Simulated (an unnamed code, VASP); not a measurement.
# AlCo in two plane-wave programs, part 2 of 2

One calculation is typed for both programs; each brings its own data sets. How far apart do they land? The cell is taken from a series of runs on this material, whose earlier steps may have relaxed, scaled, displaced or heated it; both programs get it as it stands.

VASP 6.6.1 and the unnamed code.

So far: The structure; VASP: zone-centre phonons, PBEsol.

### 3. The unnamed code: zone-centre phonons, PBEsol

Level of this step: the unnamed code beside VASP: Kohn-Sham DFT, plane waves, PBEsol (unnamed code).

The unnamed code runs on its PAW soft_1 files.

The same cell, functional, mesh and smearing now go to the unnamed code, which takes its cutoff from its data sets.

input.yaml

```yaml
crystal:
  lattice:
    - [2.8131462006, 0.0, 0.0]
    - [0.0, 2.8131462006, 0.0]
    - [0.0, 0.0, 2.8504310167]
  atoms:
    - { symbol: Al, position: [0.0, 0.0, 0.0] }
    - { symbol: Co, position: [0.5, 0.5, 0.5] }
kpoints:
  mp_grid: { grid: [16, 16, 16] }
hamiltonian:
  xc: pbesol
  pseudopotentials: { kind: paw, paw: { folder: soft_1 }, xc_functional: pbe }
scf:
  occupations: { method: methfessel_paxton, width: 0.2 }
output:
  eigenvalues: true
phonons:
  method: dfpt
```

Command:

```bash
dft run input.yaml --threads 4 --pin off --max-ram 10240MiB --backend cpu --events-out ev --progress --plain --runs-dir out
```

Numbers of over 12 decimals in the logs are rounded to 6 here.

The program printed:

```text
zone centre: on kpoints.mp_grid the ground state, and the responses unless they are solved on pairs of k-points, stand on 729 of the mesh's 4096 k-points, reduced under 8 symmetry operations, with k and −k counted as one. Each operation leaves every solved displacement unchanged or reverses it
Engine: dft, aarch64-unknown-linux-gnu
Pseudopotentials: kind: paw
Pseudopotential: Al, paw, valence charge 3, recommended cutoff 420 eV (normal), soft_1/Al.paw
Pseudopotential: Co, paw, valence charge 17, recommended cutoff 420 eV (normal), soft_1/Co.paw
Functional definition: PBEsol
  exchange = pbesol_x
  correlation = pbesol_c
Crystal: 2 atoms, lattice volume = 22.558 Å³
Basis set: ecut = 420 eV, 461 PW (Γ), exchange–correlation on 40×40×40 points (8 copies of the dense FFT grid, shifted against one another)
Bands: 14, of which v1, the nominal top of the filled ones, is band 10 counted from 1 (9 counted from 0)
Symmetry: 16 space group operations
k-points: 729 of 4096 (irreducible under 8 space group operations)
Non-local potential: Al, projectors of the file, l = 0: 2, l = 1: 2, l = 2: 1
Non-local potential: Co, projectors of the file, l = 0: 3, l = 1: 2, l = 2: 3, l = 3: 1
PAW form: soft (Blöchl's): semilocal exchange-correlation on the pseudo side does not see the compensation charge
PAW frozen core: Al, regenerated for the run's functional, and the local potential with it (the file was generated under x = pbe(κ = 0.804, μ = 0.219515), c = pbe(β = 0.066725))
PAW frozen core: Co, regenerated for the run's functional, and the local potential with it (the file was generated under x = pbe(κ = 0.804, μ = 0.219515), c = pbe(β = 0.066725))
PAW one-centre angular grid: Al, 110 points (default); XC on 64 Gauss nodes
PAW one-centre angular grid: Co, 590 points (default); XC on 64 Gauss nodes
Initial density: superposition of atomic densities (chi_scale 0.1, normalization cell, long waves kept (reshape's long-wave potential 0.00 eV rms))
Initial wavefunctions: pseudopotential atomic-orbital guess
Functional: x = pbesol(κ = 0.804, μ = 0.123457), c = pbesol(β = 0.046)
SCF iter   1: F=—  HF=-5618.992739 eV  |F-HF|=—  |Δ(HF+E_count)|=         —  Δρ=7.07e-2  dr2=9.67e-1  ethr=3.10e-3  ⟨swp⟩=4.1  Hψ=46287  notcnv=0
preconditioner: auto → none  [metal: Δε(μ)=0.011 eV  Ē_g=8.673 eV  σ=0.200 eV  W_gap=0.05  n_scr=6 (ndim 8)  ℏωp=27.1 eV  f_vac=0.000  D(μ)=0.92/eV (n_scr^D=6)  sad-step TF]
SCF iter   2: F=—  HF=-5618.980003 eV  |F-HF|=—  |Δ(HF+E_count)|=   1.27e-2  S|Δr|=    0.00e0  Δρ=7.66e-2  dr2=1.16e0  ethr=3.10e-3  ⟨swp⟩=1.0  Hψ=16038  notcnv=0
SCF iter   3: F=—  HF=-5618.784027 eV  |F-HF|=—  |Δ(HF+E_count)|=   1.96e-1  S|Δr|=    0.00e0  Δρ=1.30e-2  dr2=3.24e-2  ethr=3.10e-3  ⟨swp⟩=2.3  Hψ=14357  notcnv=0
SCF iter   4: F=—  HF=-5618.777342 eV  |F-HF|=—  |Δ(HF+E_count)|=   6.68e-3  S|Δr|=    0.00e0  Δρ=4.83e-3  dr2=3.84e-3  ethr=1.62e-4  ⟨swp⟩=1.1  Hψ=15649  notcnv=0  defer=16
SCF iter   5: F=—  HF=-5618.776526 eV  |F-HF|=—  |Δ(HF+E_count)|=   8.16e-4  S|Δr|=    0.00e0  Δρ=5.60e-4  dr2=5.60e-5  ethr=1.92e-5  ⟨swp⟩=1.3  Hψ=11177  notcnv=0  defer=16
SCF iter   6: F=—  HF=-5618.776506 eV  |F-HF|=—  |Δ(HF+E_count)|=   1.99e-5  S|Δr|=    0.00e0  Δρ=5.44e-5  dr2=3.65e-7  ethr=2.80e-7  ⟨swp⟩=2.3  Hψ=15032  notcnv=0  defer=16
SCF iter   7: F=—  HF=-5618.776500 eV  |F-HF|=—  |Δ(HF+E_count)|=   6.43e-6  S|Δr|=    0.00e0  Δρ=7.43e-6  dr2=4.57e-9  ethr=1.83e-9  ⟨swp⟩=2.3  Hψ=17108  notcnv=0  defer=16
SCF iter   8: F=—  HF=-5618.776500 eV  |F-HF|=—  |Δ(HF+E_count)|=   4.51e-9  S|Δr|=    0.00e0  Δρ=7.14e-7  dr2=1.08e-10  ethr=2.29e-11  ⟨swp⟩=2.3  Hψ=16482  notcnv=0  defer=16
SCF iter   9: F=-5618.776500 eV  HF=-5618.776500 eV  |F-HF|=3.64e-12  |Δ(HF+E_count)|=  4.91e-11  S|Δr|=    0.00e0  Δρ=1.06e-7  dr2=1.23e-12  ethr=1.00e-12  ⟨swp⟩=5.1  Hψ=42013  notcnv=0
SCF 1 converged in 9 iterations: F = -5618.776500 eV  dr2 = 1.23e-12
  greatest PAW one-centre occupation: 1.001 electrons in one spin orbital (limit 2), on the Co atom at site 1 (counted from 0), in its partial waves of l = 1
DFPT response loops at Γ: preconditioner auto → Kerker (q_TF=auto, 2.674 Å⁻¹) (partly filled bands, converged f_vac=0.000); β = 1.00, the filter's whole step (`scf.mixing.beta` (0.50) is not read by the response loops under this deck's `scf.mixing.preconditioner`; to damp them name `kerker` or `kerker_dos`, under which they read `scf.mixing.beta`, and type it under 1.00, their step now; both keys bind the ground state too); Broyden in place of MSR1
SCF converged after 9 iterations
Stability not checked: this state was not tested for a lower state beside it, because cold or Methfessel-Paxton smearing, or corrected tetrahedra, fill the levels in a way that the test cannot read (fill_not_monotonic; see scf.lower_state_search)
Free energy (F): -5618.776500 eV
Harris-Foulkes:  -5618.776500 eV  (|F-HF|=3.64e-12)
Internal energy: -5618.777882 eV  (E = F + TS)
E sigma→0 (E₀):  -5618.776845 eV
Entropy (-TS):   0.001382 eV (0.691 meV/atom)
Fermi energy:    14.793266 eV
--- Per-component energies (eV) ---
  E_band       = -277.530700
  E_kinetic    = 323.052368
  E_local      = -3461.110574  (includes V_loc(G=0)·N_el)
  E_nonlocal   = 450.151483
  E_hartree    = 1564.026322
  E_xc         = -131.697816
  E_vxc        = -151.168838  (∫ρ·V_xc dr)
  E_paw        = -2000.571352  (= ΣΔE_a)
  E_vpaw       = -566.507685  (= ΣTr[D̂ρ^β])
  E_aug_tail   = -0.000018  (compensation charges beyond the density's cutoff)
  E_ewald      = -2362.835853
  E_core_change = 0.207559  (= ΣΔE_core)
  E_smearing   = 0.001382  (= −TS)
  E_closure    = 0.000000  (closes the sum)
  Σ components = -5618.776500   (vs F -5618.776500, Δ=0.00e0)
--- Band table (eV; the first three rows and the last of 729) ---
  k-point 0: bands = [... 6 lower, 11.6836, 13.9290, 13.9290, 13.9787, 20.5341, 21.0207, 21.0207, 23.5641]
  k-point 1: bands = [... 6 lower, 11.7042, 13.8892, 13.8892, 13.9828, 19.8310, 21.1242, 21.1242, 23.6452]
  k-point 2: bands = [... 6 lower, 11.7636, 13.7796, 13.7796, 13.9947, 18.5422, 21.4249, 21.4249, 23.6037]
  k-point 728: bands = [... 6 lower, 10.7290, 14.5490, 14.5965, 17.0916, 17.1391, 17.1391, 19.1586, 20.2548]
--- Phonons (Γ-DFPT): 4 representative perturbations + reference, on 729 of 4096 k-points (Σ response iterations 12) ---
  k mesh reduced under 8 symmetry operations, with k and −k counted as one. Each operation leaves every solved displacement unchanged or reverses it
  ASR residual: 2.304e-5 → 0.000e0 eV/Å²; symmetrization residual: 2.208e-6 eV/Å²
  ASR residual per site (eV/Å²): 1.15e-5 2.30e-5
  Γ frequencies (cm⁻¹): 0.00 0.00 0.00 337.41 337.41 338.24
  non-analytic LO–TO correction: not included (Born effective charges unavailable; polar crystals: no LO–TO splitting at Γ)
```

Run time: 23 s. Hardware: 4 threads of Arm Neoverse V1, shared host; peak memory 0.95 GiB.

### 4. Side by side

Known differences besides the potentials themselves: the data sets hold 20 valence electrons in the unnamed code (on its PAW soft_1 files) and 12 in VASP; the cutoff is 420 eV in the unnamed code and 600 eV in VASP; the unnamed code makes its cores anew for this functional, VASP keeps those of its PBE data sets. Total energies have different zeros and are not compared.

Compared:

| quantity | unnamed code | VASP | difference |
| --- | --- | --- | --- |
| optical mode 1 to 2 (cm⁻¹) | 337.4 | 338.6 | -0.36 % |
| optical mode 3 (cm⁻¹) | 338.2 | 339.6 | -0.41 % |

Modes are paired by rising frequency, not by their patterns, so a pair may set unlike modes beside each other; they are those without the splitting of longitudinal modes.

### 5. Results

| Item | Value |
| --- | --- |
| r.m.s. difference of the optical zone-centre modes, each program's sorted by frequency (zone-centre phonons, PBEsol) | 1.3 cm⁻¹ |

What this shows: The r.m.s. difference of the optical zone-centre modes, each program's sorted by frequency is 1.3 cm⁻¹ (zone-centre phonons, PBEsol). The data sets hold unlike numbers of valence electrons (20 in the unnamed code and 12 in VASP), so part of the differences may come from the potentials. Such differences can come from data sets, numerical settings and the points named under the comparisons, not from the functional's error against experiment.

[Lines on the potential files, build, host, timing and source positions are cut from VASP's logs without a mark.]

[Logs are printed without paths, hosts, clocks, repeated set-up lines and the standing remarks that a program may print on its own settings, such as how far it seeks lower states.]

[Hosts, paths, dates, database ids (printed as entryN), source tags and the programs' standing remarks are cut or masked in the printed files.]

[VASP runs that did not converge can be left out without a line of their own.]
